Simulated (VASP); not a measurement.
# Lu2C (Cm) in VASP: further runs

Runs on Lu2C. Level: PBEsol. Tasks: electric field gradients.

Everything below comes from runs of VASP 6.6.1. Logs are shortened: lines on timing, memory, paths and dates and some standing lists are left out, and cuts for length are marked.

## Step 1: The cell of the first run

It takes space group Cm (No. 8, monoclinic). Conventional cell: a = 6.053 Å, b = 3.495 Å, c = 6.176 Å, α = 90.00°, β = 109.07°, γ = 90.00°. Lu (site symmetry m) has 3 C at 2.11 to 2.43 Å within 2.8 Å. Lu (site symmetry m) has 3 C at 2.40 to 2.54 Å and 9 Lu at 3.19 to 3.49 Å within 3.5 Å. C (site symmetry m) has 6 Lu at 2.11 to 2.54 Å within 2.8 Å.

## Step 2: Electric field gradients, PBEsol (shortest bond scaled by 0.88)

INCAR reads:

```
SYSTEM = Lu2C
PREC = Accurate
ENCUT = 520
EDIFF = 1E-8
ISMEAR = -1
SIGMA = 0.05
LREAL = .False.
LASPH = .True.
NELM = 60
ALGO = Normal
ISIF = 2
LWAVE = .False.
LCHARG = .False.
GGA = PS
LEFG = .True.
NBANDS = 34
```

KPOINTS reads:

```
regular mesh
0
Gamma
  10 10 10
  0 0 0
```

POSCAR reads:

```
Lu2C
1.0
    1.7472529933      1.0087769860      5.8376808670
   -1.7472529933      1.0087769860      5.8376808670
    0.0000000000     -2.0175539720      5.8376808670
Lu C
2 1
Direct
    0.1963775962      0.2563775962      0.2563775962
    0.7591727700      0.7591727700      0.7591727700
    0.5444496338      0.4844496338      0.4844496338
```

Potentials or basis: VASP PAW PBE potentials, release 64 (Lu, C).

On the command line:

```console
cat potpaw_PBE.64/Lu/POTCAR potpaw_PBE.64/C/POTCAR > POTCAR
mpirun -np 1 vasp_std > vasp.out
```

OUTCAR:

```text
SYSTEM = Lu2C
   PREC = Accurate
   ENCUT = 520
   EDIFF = 1E-8
   ISMEAR = -1
   LREAL = .False.
   LASPH = .True.
   NELM = 60
   ISIF = 2
   GGA = PS

 ion  position               nearest neighbor table
   1  0.196  0.256  0.256-   3 2.11   3 2.43   3 2.43   2 3.19   2 3.19   2 3.30
   2  0.759  0.759  0.759-   3 2.40   3 2.40   3 2.54   1 3.19   1 3.19   1 3.30
   3  0.544  0.484  0.484-   1 2.11   2 2.40   2 2.40   1 2.43   1 2.43   2 2.54

  LATTYP: Found a trigonal (rhomboedric) cell.
 ALAT       =     6.1764910698
 COS(alpha) =     0.8399491642

  Lattice vectors:

 A1 = (   1.7472529933,   1.0087769860,   5.8376808670)
 A2 = (  -1.7472529933,   1.0087769860,   5.8376808670)
 A3 = (   0.0000000000,  -2.0175539720,   5.8376808670)

Analysis of symmetry for initial positions (statically):
=====================================================================
 Subroutine PRICEL returns:
 Original cell was already a primitive cell.

 Routine SETGRP: Setting up the symmetry group for a
 trigonal (rhombohedral) supercell.

 Subroutine GETGRP returns: Found  2 space group operations
 (whereof  2 operations were pure point group operations)
 out of a pool of 12 trial point group operations.

The static configuration has the point symmetry C_1h.

Analysis of symmetry for dynamics (positions and initial velocities):
=====================================================================
 Subroutine PRICEL returns:
 Original cell was already a primitive cell.

 Routine SETGRP: Setting up the symmetry group for a
 trigonal (rhombohedral) supercell.

 Subroutine GETGRP returns: Found  2 space group operations
 (whereof  2 operations were pure point group operations)
 out of a pool of 12 trial point group operations.

The dynamic configuration has the point symmetry C_1h.

 Subroutine INISYM returns: Found  2 space group operations
 (whereof  2 operations are pure point group operations),
 and found     1 'primitive' translations

----------------------------------------------------------------------------------------

                                     Primitive cell
[... 132 lines left out ...]

 Free energy of the ion-electron system (eV)
  ---------------------------------------------------
  ext. energy  EPLUGINS =         0.00000000
  ---------------------------------------------------
  free energy    TOTEN  =       -20.35041836 eV

  energy without entropy =      -20.33128459  energy(sigma->0) =      -20.34085148

 E-fermi :   2.3990     XC(G=0): -11.0726

 val. band max:        2.3939837918   @ k =  -0.3000   0.3000   0.1000
 cond. band min:       2.3998637561   @ k =   0.1000  -0.3000  -0.4000
 fundamental gap:      0.0058799643
 Fermi energy:         2.3990356330

 k-point     1 :       0.0000    0.0000    0.0000
  band No.  band energies     occupation
      1     -53.3066      2.00000
      2     -52.8672      2.00000
      3     -24.2092      2.00000
      4     -23.8541      2.00000
      5     -23.8310      2.00000
      6     -23.5315      2.00000
[... 877 lines left out ...]
     33       8.1063      0.00000
     34       8.3529      0.00000

 [... further k-points ...]

------------------------ aborting loop because EDIFF is reached ----------------------------------------

  FORCE on cell =-STRESS in cart. coord.  units (eV):
  Direction    XX          YY          ZZ          XY          YZ          ZX
  --------------------------------------------------------------------------------------
  -------------------------------------------------------------------------------------
  Total        0.6909093     -0.3014535      1.4523629      0.8594113      1.1364428      1.9683770
  in kB       17.9303614     -7.8232701     37.6914778     22.3032991     29.4927737     51.0829894
  external PRESSURE =      15.9328564 kB  Pullay stress =       0.0000000 kB

 VOLUME and BASIS-vectors are now :
 -----------------------------------------------------------------------------
  energy-cutoff  :      520.00
  volume of cell :       61.74
      direct lattice vectors                 reciprocal lattice vectors
     1.747252993  1.008776986  5.837680867     0.286163482  0.165216563  0.057100301
    -1.747252993  1.008776986  5.837680867    -0.286163482  0.165216563  0.057100301
     0.000000000 -2.017553972  5.837680867     0.000000000 -0.330433126  0.057100301

 POSITION                                       TOTAL-FORCE (eV/Angst)
 -----------------------------------------------------------------------------------
     -0.10484     -0.06053      4.13969         1.779536      1.027415      1.790348
      0.00000      0.00000     13.29543        -0.075091     -0.043354     -0.362917
      0.10484      0.06053      8.83445        -1.704444     -0.984061     -1.427431
 -----------------------------------------------------------------------------------
    total drift:                                0.000073      0.000042      0.000058

  FREE ENERGIE OF THE ION-ELECTRON SYSTEM (eV)
  ---------------------------------------------------
  free  energy   TOTEN  =       -20.3504183620 eV

  energy  without entropy=      -20.3312845909  energy(sigma->0) =      -20.34085148

 Electric field gradients (V/A^2)
---------------------------------------------------------------------
 ion       V_xx      V_yy      V_zz      V_xy      V_xz      V_yz
---------------------------------------------------------------------
   1     -79.080    31.666    47.414   -95.909   -68.420   -39.502
   2      42.576     3.578   -46.154    33.774    10.201     5.889
   3      -3.506    -1.825     5.331    -1.455    -4.022    -2.322
---------------------------------------------------------------------

 Electric field gradients after diagonalization (V/A^2)
 (convention: |V_zz| > |V_xx| > |V_yy|)
----------------------------------------------------------------------
 ion       V_xx      V_yy      V_zz     asymmetry (V_yy - V_xx)/ V_zz
----------------------------------------------------------------------
   1      87.039    76.941  -163.979       0.062
   2     -47.421   -15.921    63.343       0.497
   3      -6.214    -0.985     7.199       0.726
----------------------------------------------------------------------

           NMR quadrupolar parameters

 Cq : quadrupolar parameter    Cq=e*Q*V_zz/h
 eta: asymmetry parameters     (V_yy - V_xx)/ V_zz
 Q  : nuclear electric quadrupole moment in mb (millibarn)
----------------------------------------------------------------------
 ion       Cq(MHz)       eta       Q (mb)
----------------------------------------------------------------------
   1      -0.397       0.062       1.000
   2       0.153       0.497       1.000
   3       0.017       0.726       1.000
----------------------------------------------------------------------
```

OSZICAR:

```text
N       E                     dE             d eps       ncg     rms          rms(c)
DAV:   1     0.293247116608E+03    0.29325E+03   -0.21203E+04 27570   0.517E+03
DAV:   2     0.178795433620E+02   -0.27537E+03   -0.26586E+03 21184   0.578E+02
DAV:   3    -0.197632325079E+02   -0.37643E+02   -0.37105E+02 22080   0.140E+02
DAV:   4    -0.247500544167E+02   -0.49868E+01   -0.49412E+01 32992   0.375E+01
DAV:   5    -0.249030611041E+02   -0.15301E+00   -0.15282E+00 28908   0.712E+00    0.120E+01
DAV:   6    -0.201805968043E+02    0.47225E+01   -0.21223E+01 33250   0.735E+01    0.408E+00
DAV:   7    -0.204094352391E+02   -0.22884E+00   -0.36661E+00 27960   0.112E+01    0.267E+00
DAV:   8    -0.203877959744E+02    0.21639E-01   -0.10166E+00 32370   0.826E+00    0.110E+00
DAV:   9    -0.203477772724E+02    0.40019E-01   -0.30289E-01 31614   0.601E+00    0.285E-01
DAV:  10    -0.203509796813E+02   -0.32024E-02   -0.42628E-02 29088   0.159E+00    0.221E-01
DAV:  11    -0.203504274817E+02    0.55220E-03   -0.44870E-03 28310   0.885E-01    0.775E-02
DAV:  12    -0.203504312358E+02   -0.37541E-05   -0.60334E-04 29432   0.202E-01    0.332E-02
DAV:  13    -0.203504219584E+02    0.92774E-05   -0.62670E-05 33242   0.116E-01    0.134E-02
DAV:  14    -0.203504184545E+02    0.35039E-05   -0.44794E-05 32658   0.610E-02    0.387E-03
DAV:  15    -0.203504185394E+02   -0.84896E-07   -0.44132E-06 26390   0.155E-02    0.267E-03
DAV:  16    -0.203504184596E+02    0.79814E-07   -0.30458E-07 27398   0.630E-03    0.173E-03
DAV:  17    -0.203504183648E+02    0.94762E-07   -0.32207E-07 31004   0.592E-03    0.397E-04
DAV:  18    -0.203504183620E+02    0.28904E-08   -0.46810E-08 20110   0.125E-03
   1 F= -.20350418E+02 E0= -.20340851E+02  d E =-.191338E-01
```

stdout:

```text
POSCAR found type information on POSCAR LuC
 POSCAR found :  2 types and       3 ions
 scaLAPACK will be used
 -----------------------------------------------------------------------------
|                                                                             |
|                                                                             |
|     You enforced a specific xc type in the INCAR file but a different       |
|     I HOPE YOU KNOW WHAT YOU ARE DOING!                                     |
|                                                                             |
 -----------------------------------------------------------------------------

 LDA part: xc-table for (Slater+PW92), standard interpolation
 POSCAR, INCAR and KPOINTS ok, starting setup
 FFT: planning ... GRIDC
 FFT: planning ... GRID_SOFT
 FFT: planning ... GRID
 WAVECAR not read
 entering main loop
ion   1
     0.0000650     1.5452830     0.8389923    -0.7123111     1.4531773     0.8921696
     0.0000895     1.5452830     0.8389923    -0.7123111     1.4531773     0.8921696
     0.0001233     1.5452830     0.8389923    -0.7123111     1.4531773     0.8921696
     0.0001698     1.5452830     0.8389923    -0.7123111     1.4531773     0.8921696
[... 23 lines left out ...]
     0.0000266     2.0261091     2.6920727    -4.5222340     4.6628066     1.1697747
     0.0000367     2.0261090     2.6920725    -4.5222337     4.6628063     1.1697746
     0.0000505     2.0261088     2.6920722    -4.5222333     4.6628058     1.1697745
     0.0000695     2.0261084     2.6920717    -4.5222325     4.6628050     1.1697742
```

Wall time 30 min (1 thread of Intel Xeon Platinum 8259CL at 2.50GHz (Skylake/Cascade Lake), shared host); peak memory 0.72 GiB.

Results:

| Property | Result |
| --- | --- |
| Free energy | -20.3504 eV |
| Pressure | 1.6 GPa |
| Largest force | 2.725 eV/Å |
| Band gap on the k mesh | zero (bands 27 and 28 overlap by 0.37 eV) |
| Largest electric field gradient by atom | Lu -164.0, +63.3; C +7.2 V/Å² |

Forces on the atoms (eV/Å):
```
Lu   1.780  1.027  1.790
Lu  -0.075 -0.043 -0.363
C   -1.704 -0.984 -1.427
```

Levels at points of the mesh, in eV from the Fermi level:
```csv
k point,band 25,band 26,band 27,band 28,band 29,band 30
"(0.00, 0.00, 0.00)",-2.20,-1.53,-1.52,2.21,2.37,2.71
"(0.50, 0.00, 0.00)",-1.56,-1.26,-0.42,-0.05,0.67,3.98
"(0.00, 0.50, 0.00)",-1.86,-1.40,-0.19,-0.05,0.79,4.10
"(0.50, 0.50, 0.00)",-1.81,-1.49,-0.29,-0.15,1.52,4.13
"(0.00, 0.50, 0.50)",-1.48,-1.35,-0.48,-0.12,1.45,3.79
"(0.50, 0.50, 0.50)",-1.51,-1.46,-0.80,1.27,2.44,2.67
```

Electric field gradients, principal values (V/Å²):
```
atom    least   middle  greatest (by size)
1 Lu   76.941   87.039            -163.979
2 Lu  -15.921  -47.421              63.343
 3 C   -0.985   -6.214               7.199
```

Caveat: the cell differs from its parent crystal (shortest bond scaled by 0.88); without QUAD_EFG the Cq values of the log hold for a quadrupole moment of 1 mb, not for the nuclei; the PAW data sets were made with another functional, which shifts forces and pressure a little; spin-orbit coupling is left out, which moves the levels of the heavy elements.

(Part 1 of 2 ends here.)
